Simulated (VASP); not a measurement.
# BW2 (I4/mcm) in VASP: a series of runs, part 2 of 2

VASP 6.6.1.

## Step 3: Single point, r2SCAN (volume scaled by 1.06, then relaxed in part)

The input, POSCAR:

```
BW2
1.0
   -2.8345643554      2.8345643554      2.4266719237
    2.8345643554     -2.8345643554      2.4266719237
    2.8345643554      2.8345643554     -2.4266719237
B W
2 4
Direct
    0.2500000000      0.2500000000      0.0000000000
    0.7500000000      0.7500000000      0.0000000000
    0.6703353959      0.1703353959      0.8406707918
    0.1703353959      0.3296646041      0.5000000000
    0.3296646041      0.8296646041      0.1593292082
    0.8296646041      0.6703353959      0.5000000000
```

The input, INCAR.step1:

```
SYSTEM = BW2
ALGO     = Normal         ! electronic algorithm
EDIFF    = 1E-4           ! SCF threshold, eV
ENCUT    = 520            ! plane-wave cutoff, eV
GGA      = PE             ! functional
ISMEAR   = 0              ! smearing method
LASPH    = .TRUE.         ! aspherical terms in the spheres
LCHARG   = .FALSE.        ! write CHGCAR
LREAL    = .FALSE.        ! projectors in reciprocal space
LWAVE    = .TRUE.         ! write WAVECAR
NBANDS   = 40             ! bands
NELM     = 100            ! most SCF steps
PREC     = Accurate       ! precision mode
SIGMA    = 0.1            ! smearing width, eV
```

The input, INCAR.step2:

```
SYSTEM = BW2
ALGO     = Normal         ! electronic algorithm
EDIFF    = 1E-6           ! SCF threshold, eV
ENCUT    = 520            ! plane-wave cutoff, eV
ISIF     = 2              ! what is computed and relaxed
ISMEAR   = 0              ! smearing method
ISTART   = 1            
LASPH    = .TRUE.         ! aspherical terms in the spheres
LCHARG   = .FALSE.        ! write CHGCAR
LMIXTAU  = .TRUE.       
LREAL    = .FALSE.        ! projectors in reciprocal space
LWAVE    = .FALSE.        ! write WAVECAR
METAGGA  = R2SCAN         ! meta-GGA
NBANDS   = 40             ! bands
NELM     = 100            ! most SCF steps
PREC     = Accurate       ! precision mode
SIGMA    = 0.1            ! smearing width, eV
```

The input, KPOINTS:

```
k-points
0
G
  10 10 10
  0 0 0
```

Potentials or basis: VASP PAW PBE potentials, release 64 (B, W_sv).

Command:

```bash
cat potpaw_PBE.64/B/POTCAR potpaw_PBE.64/W_sv/POTCAR > POTCAR
cp INCAR.step1 INCAR
mpirun -np 1 vasp_std > vasp.out
cp INCAR.step2 INCAR
mpirun -np 1 vasp_std > vasp.out
```

OUTCAR:

```text
SYSTEM = BW2
   EDIFF = 1E-6
   ENCUT = 520
   ISIF = 2
   ISMEAR = 0
   ISTART = 1
   LASPH = .TRUE.
   LREAL = .FALSE.
   METAGGA = R2SCAN
   NELM = 100
   PREC = Accurate

 ion  position               nearest neighbor table
   1  0.250  0.250  0.000-   3 2.43   5 2.43   4 2.43   6 2.43   4 2.43   6 2.43   5 2.43   3 2.43

   2  0.750  0.750  0.000-   3 2.43   5 2.43   4 2.43   6 2.43   6 2.43   4 2.43   3 2.43   5 2.43

   3  0.670  0.170  0.841-   1 2.43   2 2.43   1 2.43   2 2.43   5 2.73   5 2.74   5 2.74   4 2.98
                             6 2.98   6 2.98   4 2.98   4 3.10   6 3.10   6 3.10   4 3.10
   4  0.170  0.330  0.500-   2 2.43   1 2.43   1 2.43   2 2.43   6 2.73   6 2.74   6 2.74   5 2.98
                             3 2.98   5 2.98   3 2.98   3 3.10   5 3.10   5 3.10   3 3.10
   5  0.330  0.830  0.159-   1 2.43   2 2.43   1 2.43   2 2.43   3 2.73   3 2.74   3 2.74   6 2.98
                             4 2.98   6 2.98   4 2.98   6 3.10   4 3.10   4 3.10   6 3.10
   6  0.830  0.670  0.500-   1 2.43   2 2.43   2 2.43   1 2.43   4 2.73   4 2.74   4 2.74   5 2.98
                             3 2.98   5 2.98   3 2.98   3 3.10   5 3.10   3 3.10   5 3.10

  LATTYP: Found a body centered tetragonal cell.
 ALAT       =     5.6691287108
 C/A-ratio  =     0.8561004865

  Lattice vectors:

 A1 = (  -2.8345643554,   2.8345643554,   2.4266719237)
 A2 = (   2.8345643554,  -2.8345643554,   2.4266719237)
 A3 = (   2.8345643554,   2.8345643554,  -2.4266719237)

Analysis of symmetry for initial positions (statically):
=====================================================================
 Subroutine PRICEL returns:
 Original cell was already a primitive cell.

 Routine SETGRP: Setting up the symmetry group for a
 body centered tetragonal supercell.

 Subroutine GETGRP returns: Found 16 space group operations
 (whereof  8 operations were pure point group operations)
 out of a pool of 16 trial point group operations.

The static configuration has the point symmetry C_4h.
 The point group associated with its full space group is D_4h.

Analysis of symmetry for dynamics (positions and initial velocities):
=====================================================================
 Subroutine PRICEL returns:
 Original cell was already a primitive cell.
[... 144 lines left out ...]
   AEXX    =    0.0000 exact exchange contribution
   IVDW    =     0    specifies the selected vdW correction
   LEPSILON=     F    determine dielectric tensor
   LRPA    =     F    only Hartree local field effects (RPA)
 non-spin polarized calculation
 Gauss-broadening in eV      SIGMA  =   0.10
  energy-cutoff  :      520.00
  volume of cell :       77.99
 maximum number of plane-waves:      2121
   NGX = 17   NGY = 17   NGZ = 17

 number of electron      62.0000000 magnetization

 Free energy of the ion-electron system (eV)
  ---------------------------------------------------
  ext. energy  EPLUGINS =         0.00000000
  ---------------------------------------------------
  free energy    TOTEN  =      -221.41303156 eV

  energy without entropy =     -221.39578019  energy(sigma->0) =     -221.40440588

 E-fermi :  10.6277     XC(G=0): -14.5984

 val. band max:       10.6221208227   @ k =  -0.3000   0.3000   0.3000
 cond. band min:      10.6518667516   @ k =   0.3000   0.3000   0.1000
 fundamental gap:      0.0297459289
 Fermi energy:        10.6276764447

 k-point     1 :       0.0000    0.0000    0.0000
  band No.  band energies     occupation
      1     -65.6318      2.00000
      2     -65.5588      2.00000
      3     -65.4956      2.00000
      4     -65.4956      2.00000
      5     -29.4483      2.00000
      6     -29.4483      2.00000
[... 1021 lines left out ...]
     39      14.3888      0.00000
     40      14.9031      0.00000

 [... further k-points ...]

------------------------ aborting loop because EDIFF is reached ----------------------------------------

  FORCE on cell =-STRESS in cart. coord.  units (eV):
  Direction    XX          YY          ZZ          XY          YZ          ZX
  --------------------------------------------------------------------------------------
  -------------------------------------------------------------------------------------
  Total       -8.3157941     -8.3157941     -8.3086994      0.0000000     -0.0000000      0.0000000
  in kB     -170.8325456   -170.8325456   -170.6867973      0.0000000     -0.0000000      0.0000000
  external PRESSURE =    -170.7839628 kB  Pullay stress =       0.0000000 kB

 VOLUME and BASIS-vectors are now :
 -----------------------------------------------------------------------------
  energy-cutoff  :      520.00
  volume of cell :       77.99
      direct lattice vectors                 reciprocal lattice vectors
    -2.834564355  2.834564355  2.426671924     0.000000000  0.176393949  0.206043510
     2.834564355 -2.834564355  2.426671924     0.176393949  0.000000000  0.206043510
     2.834564355  2.834564355 -2.426671924     0.176393949  0.176393949  0.000000000

 POSITION                                       TOTAL-FORCE (eV/Angst)
 -----------------------------------------------------------------------------------
      0.00000      0.00000      1.21334         0.000000     -0.000000      0.000000
      0.00000      0.00000      3.64001         0.000000      0.000000      0.000000
      0.96565      3.80022     -0.00000         0.001857      0.001857     -0.000000
      1.86891      0.96565      0.00000        -0.001857      0.001857     -0.000000
      1.86891     -0.96565      2.42667        -0.001857     -0.001857      0.000000
      0.96565      1.86891      2.42667         0.001857     -0.001857      0.000000
 -----------------------------------------------------------------------------------
    total drift:                                0.000000      0.000000      0.000000

  FREE ENERGIE OF THE ION-ELECTRON SYSTEM (eV)
  ---------------------------------------------------
  free  energy   TOTEN  =      -221.4130315640 eV

  energy  without entropy=     -221.3957801884  energy(sigma->0) =     -221.40440588
```

OUTCAR.step1:

```text
SYSTEM = BW2
   EDIFF = 1E-4
   ENCUT = 520
   GGA = PE
   ISMEAR = 0
   LASPH = .TRUE.
   LREAL = .FALSE.
   NELM = 100
[... 1275 lines left out ...]
      1.86891      0.96565      0.00000        -0.013818      0.013818     -0.000000
      1.86891     -0.96565      2.42667        -0.013818     -0.013818     -0.000000
      0.96565      1.86891      2.42667         0.013818     -0.013818      0.000000
 -----------------------------------------------------------------------------------
    total drift:                                0.000000      0.000000      0.000000

  FREE ENERGIE OF THE ION-ELECTRON SYSTEM (eV)
  ---------------------------------------------------
  free  energy   TOTEN  =       -66.6602704617 eV

  energy  without entropy=      -66.6413856174  energy(sigma->0) =      -66.65082804
```

OSZICAR.step1:

```text
N       E                     dE             d eps       ncg     rms          rms(c)
DAV:   1     0.769400470295E+03    0.76940E+03   -0.35588E+04  8176   0.178E+03
DAV:   2    -0.256936968681E+02   -0.79509E+03   -0.77075E+03  8360   0.561E+02
DAV:   3    -0.707628568127E+02   -0.45069E+02   -0.42782E+02  9912   0.125E+02
DAV:   4    -0.719205115938E+02   -0.11577E+01   -0.11369E+01 10032   0.185E+01
DAV:   5    -0.719406606446E+02   -0.20149E-01   -0.20128E-01  9632   0.250E+00    0.447E+01
DAV:   6    -0.670073557797E+02    0.49333E+01   -0.19414E+01  9792   0.217E+01    0.150E+01
DAV:   7    -0.667221846120E+02    0.28517E+00   -0.18640E+00 10056   0.666E+00    0.410E+00
DAV:   8    -0.666659083942E+02    0.56276E-01   -0.13097E-01  9552   0.183E+00    0.616E-01
DAV:   9    -0.666606189533E+02    0.52894E-02   -0.14861E-02 10952   0.731E-01    0.254E-01
DAV:  10    -0.666602931457E+02    0.32581E-03   -0.25826E-03  9624   0.339E-01    0.625E-02
DAV:  11    -0.666602704617E+02    0.22684E-04   -0.18695E-04  7352   0.923E-02
   1 F= -.66660270E+02 E0= -.66650828E+02  d E =-.188848E-01
```

It took 11 min on 1 thread of AMD EPYC 9R45 (Zen 5), shared host; peak memory 0.35 GiB.

Results:

| Quantity | Value |
| --- | --- |
| Free energy | -221.4130 eV |
| Pressure | -17.1 GPa |
| Band gap on the k mesh | zero (band 31 reaches 10.95 eV, above the bottom of band 32 at 10.09 eV) |

Forces on the atoms (eV/Å):
```
B    0.000  0.000  0.000
B    0.000  0.000  0.000
W    0.002  0.002  0.000
W   -0.002  0.002  0.000
W   -0.002 -0.002  0.000
W    0.002 -0.002  0.000
```

Levels at points of the mesh, in eV from the Fermi level:
```tsv
k point	band 29	band 30	band 31	band 32	band 33	band 34
(0.00, 0.00, 0.00)	-1.57	-1.08	-0.02	0.87	0.87	1.41
(0.50, 0.00, 0.00)	-1.93	-1.93	0.33	0.33	1.93	1.93
(0.50, 0.50, 0.00)	-1.12	-0.56	-0.50	0.26	0.35	0.63
(0.50, 0.50, 0.50)	-1.91	-1.88	-1.01	0.07	0.07	0.39
```

Caveat: the PAW data sets were made with another functional, which shifts forces and pressure a little; spin-orbit coupling is left out, which moves the levels of the heavy elements.

## Step 4: Single point, r2SCAN (volume scaled by 0.94, then relaxed in part)

The input, POSCAR:

```
BW2
1.0
   -2.7222644628      2.7222644628      2.3331629390
    2.7222644628     -2.7222644628      2.3331629390
    2.7222644628      2.7222644628     -2.3331629390
B W
2 4
Direct
    0.2500000000      0.2500000000      0.0000000000
    0.7500000000      0.7500000000      0.0000000000
    0.6695649521      0.1695649521      0.8391299043
    0.1695649521      0.3304350479      0.5000000000
    0.3304350479      0.8304350479      0.1608700957
    0.8304350479      0.6695649521      0.5000000000
```

The input, INCAR.step1:

```
ALGO = Normal
EDIFF = 1E-4
ENCUT = 520
GGA = PE
ISMEAR = 0
LASPH = T
LCHARG = F
LREAL = F
LWAVE = T
NBANDS = 40
NELM = 100
PREC = Accurate
SIGMA = 0.1
```

The input, INCAR.step2:

```
ALGO = Normal
EDIFF = 1E-6
ENCUT = 520
ISIF = 2
ISMEAR = 0
ISTART = 1
LASPH = T
LCHARG = T
LELF = T
LMIXTAU = T
LREAL = F
LVHAR = T
LWAVE = F
METAGGA = R2SCAN
NBANDS = 40
NELM = 100
PREC = Accurate
SIGMA = 0.1
```

The input, KPOINTS:

```
k-points
0
Gamma
  10 10 10
```

Potentials or basis: VASP PAW PBE potentials, release 64 (B, W_sv).

Command:

```bash
cat potpaw_PBE.64/B/POTCAR potpaw_PBE.64/W_sv/POTCAR > POTCAR
cp INCAR.step1 INCAR
mpirun -np 1 vasp_std > vasp.out
cp INCAR.step2 INCAR
mpirun -np 1 vasp_std > vasp.out
```

OUTCAR:

```text
EDIFF = 1E-6
   ENCUT = 520
   ISIF = 2
   ISMEAR = 0
   ISTART = 1
   LASPH = T
   LREAL = F
   METAGGA = R2SCAN
   NELM = 100
   PREC = Accurate

 ion  position               nearest neighbor table
   1  0.250  0.250  0.000-   3 2.33   5 2.33   4 2.33   6 2.33   4 2.33   6 2.33   5 2.33   3 2.33

   2  0.750  0.750  0.000-   3 2.33   5 2.33   4 2.33   6 2.33   6 2.33   4 2.33   3 2.33   5 2.33

   3  0.670  0.170  0.839-   1 2.33   2 2.33   1 2.33   2 2.33   5 2.61   5 2.64   5 2.64   4 2.86
                             6 2.86   6 2.86   4 2.86   4 2.98   6 2.98   6 2.98   4 2.98
   4  0.170  0.330  0.500-   2 2.33   1 2.33   1 2.33   2 2.33   6 2.61   6 2.64   6 2.64   5 2.86
                             3 2.86   5 2.86   3 2.86   3 2.98   5 2.98   5 2.98   3 2.98
   5  0.330  0.830  0.161-   1 2.33   2 2.33   1 2.33   2 2.33   3 2.61   3 2.64   3 2.64   6 2.86
                             4 2.86   6 2.86   4 2.86   6 2.98   4 2.98   4 2.98   6 2.98
   6  0.830  0.670  0.500-   1 2.33   2 2.33   2 2.33   1 2.33   4 2.61   4 2.64   4 2.64   5 2.86
                             3 2.86   5 2.86   3 2.86   3 2.98   5 2.98   3 2.98   5 2.98

  LATTYP: Found a body centered tetragonal cell.
 ALAT       =     5.4445289256
 C/A-ratio  =     0.8570669642

[... 196 lines left out ...]
 Fermi energy:        12.3092191568

 k-point     1 :       0.0000    0.0000    0.0000
  band No.  band energies     occupation
      1     -63.7616      2.00000
      2     -63.6326      2.00000
      3     -63.5319      2.00000
      4     -63.5319      2.00000
      5     -27.8519      2.00000
      6     -27.7680      2.00000
[... 1021 lines left out ...]
     39      16.7001      0.00000
     40      17.2611      0.00000

 [... further k-points ...]

------------------------ aborting loop because EDIFF is reached ----------------------------------------

  FORCE on cell =-STRESS in cart. coord.  units (eV):
  Direction    XX          YY          ZZ          XY          YZ          ZX
  --------------------------------------------------------------------------------------
  -------------------------------------------------------------------------------------
  Total       11.1065856     11.1065856     11.1080143      0.0000000      0.0000000      0.0000000
  in kB      257.2915147    257.2915147    257.3246110      0.0000000      0.0000000      0.0000000
  external PRESSURE =     257.3025468 kB  Pullay stress =       0.0000000 kB

 VOLUME and BASIS-vectors are now :
 -----------------------------------------------------------------------------
  energy-cutoff  :      520.00
  volume of cell :       69.16
      direct lattice vectors                 reciprocal lattice vectors
    -2.722264463  2.722264463  2.333162939     0.000000000  0.183670619  0.214301364
     2.722264463 -2.722264463  2.333162939     0.183670619  0.000000000  0.214301364
     2.722264463  2.722264463 -2.333162939     0.183670619  0.183670619  0.000000000

 POSITION                                       TOTAL-FORCE (eV/Angst)
 -----------------------------------------------------------------------------------
      0.00000      0.00000      1.16658        -0.000000      0.000000     -0.000000
      0.00000      0.00000      3.49974        -0.000000      0.000000     -0.000000
      0.92320      3.64547     -0.00000         0.006255      0.006255     -0.000000
      1.79906      0.92320      0.00000        -0.006255      0.006255     -0.000000
      1.79906     -0.92320      2.33316        -0.006255     -0.006255      0.000000
      0.92320      1.79906      2.33316         0.006255     -0.006255     -0.000000
 -----------------------------------------------------------------------------------
    total drift:                               -0.000000     -0.000000      0.000000

  FREE ENERGIE OF THE ION-ELECTRON SYSTEM (eV)
  ---------------------------------------------------
  free  energy   TOTEN  =      -221.2884079332 eV

  energy  without entropy=     -221.2718016754  energy(sigma->0) =     -221.28010480
```

OUTCAR.step1:

```text
EDIFF = 1E-4
   ENCUT = 520
   GGA = PE
   ISMEAR = 0
[... 1278 lines left out ...]
      0.92320      3.64547     -0.00000         0.006056      0.006056     -0.000000
      1.79906      0.92320      0.00000        -0.006056      0.006056      0.000000
      1.79906     -0.92320      2.33316        -0.006056     -0.006056      0.000000
      0.92320      1.79906      2.33316         0.006056     -0.006056     -0.000000
 -----------------------------------------------------------------------------------
    total drift:                               -0.000000     -0.000000      0.000000

  FREE ENERGIE OF THE ION-ELECTRON SYSTEM (eV)
  ---------------------------------------------------
  free  energy   TOTEN  =       -66.3103427399 eV

  energy  without entropy=      -66.2931965972  energy(sigma->0) =      -66.30176967
```

It took 7.4 min on 1 thread of Intel Xeon 6975P-C (Granite Rapids), shared host; peak memory 0.36 GiB.

Results:

```
Free energy            : -221.2884 eV
Pressure               : 25.7 GPa
Largest force          : 0.009 eV/Å
Band gap on the k mesh : zero (band 31 reaches 12.64 eV, above the bottom of band 32 at 11.57 eV)
```

Forces on the atoms (eV/Å):
```
B    0.000  0.000  0.000
B    0.000  0.000  0.000
W    0.006  0.006  0.000
W   -0.006  0.006  0.000
W   -0.006 -0.006  0.000
W    0.006 -0.006  0.000
```

Caveat: the PAW data sets were made with another functional, which shifts forces and pressure a little; spin-orbit coupling is left out, which moves the levels of the heavy elements.

## Step 5: Single point, r2SCAN (volume scaled by 1.03, then relaxed in part)

The input, POSCAR:

```
BW2
1.0
   -2.8073819519      2.8073819519      2.4038759959
    2.8073819519     -2.8073819519      2.4038759959
    2.8073819519      2.8073819519     -2.4038759959
B W
2 4
Direct
    0.2500000000      0.2500000000      0.0000000000
    0.7500000000      0.7500000000      0.0000000000
    0.6701196096      0.1701196096      0.8402392192
    0.1701196096      0.3298803904      0.5000000000
    0.3298803904      0.8298803904      0.1597607808
    0.8298803904      0.6701196096      0.5000000000
```

The input, INCAR.step1:

```
ALGO = Normal ; EDIFF = 1E-4
ENCUT = 520 ; GGA = PE
ISMEAR = 0 ; LASPH = True
LCHARG = False ; LREAL = False
LWAVE = True ; NBANDS = 40
NELM = 60 ; PREC = Accurate
SIGMA = 0.1
```

The input, INCAR.step2:

```
ALGO = Normal ; EDIFF = 1E-7
ENCUT = 520 ; ISIF = 2
ISMEAR = 0 ; ISTART = 1
LASPH = True ; LCHARG = False
LMIXTAU = True ; LREAL = False
LWAVE = False ; METAGGA = R2SCAN
NBANDS = 40 ; NELM = 60
PREC = Accurate ; SIGMA = 0.1
```

KPOINTS is that of step 4.

Command:

```bash
cat potpaw_PBE.64/B/POTCAR potpaw_PBE.64/W_sv/POTCAR > POTCAR
cp INCAR.step1 INCAR
mpirun -np 1 vasp_std > vasp.out
cp INCAR.step2 INCAR
mpirun -np 1 vasp_std > vasp.out
```

Wall time 8.3 min (1 thread of Intel Xeon 6975P-C (Granite Rapids), shared host); peak memory 0.38 GiB.

The run converged. Its results:

- Free energy: -221.5907 eV
- Pressure: -8.7 GPa
- Largest force: 0.004 eV/Å
- Band gap on the k mesh: zero (band 31 reaches 11.34 eV, above the bottom of band 32 at 10.44 eV)

Forces in eV/Å, atoms in the order of the input:
```
B    0.000  0.000  0.000
B    0.000  0.000  0.000
W    0.003  0.003  0.000
W   -0.003  0.003  0.000
W   -0.003 -0.003  0.000
W    0.003 -0.003  0.000
```

Levels at points of the mesh, in eV from the Fermi level:
| k point | band 29 | band 30 | band 31 | band 32 | band 33 | band 34 |
| --- | --- | --- | --- | --- | --- | --- |
| (0.00, 0.00, 0.00) | -1.61 | -1.12 | -0.02 | 0.89 | 0.89 | 1.47 |
| (0.50, 0.00, 0.00) | -1.94 | -1.94 | 0.33 | 0.33 | 2.00 | 2.00 |
| (0.50, 0.50, 0.00) | -1.18 | -0.58 | -0.51 | 0.30 | 0.36 | 0.66 |
| (0.50, 0.50, 0.50) | -1.97 | -1.94 | -1.06 | 0.06 | 0.06 | 0.37 |

Caveat: the PAW data sets were made with another functional, which shifts forces and pressure a little; spin-orbit coupling is left out, which moves the levels of the heavy elements.

## Step 6: Summary

```tsv
cell	gap on the mesh (eV)	pressure (GPa)	largest force (eV/Å)
a = 4.453 Å, angles 105.6, 105.6, 117.5°, 6 atoms	none	41.3	0.01
a = 4.686 Å, angles 105.6, 105.6, 117.6°, 6 atoms	none	-17.1	-
a = 4.502 Å, angles 105.6, 105.6, 117.6°, 6 atoms	none	25.7	0.01
a = 4.641 Å, angles 105.6, 105.6, 117.6°, 6 atoms	none	-8.7	-
```

Alike in all rows: task single point; level r2SCAN; potentials or basis VASP PAW PBE potentials, release 64 (B, W_sv); no spin polarisation; k mesh 10 × 10 × 10; cutoff (eV) 520; smearing gaussian 0.1 eV.

Caveats: the PAW data sets were made with another functional, which shifts forces and pressure a little; spin-orbit coupling is left out, which moves the levels of the heavy elements.

Total energies depend on the potentials used, so only differences within one code and one set of settings carry meaning.
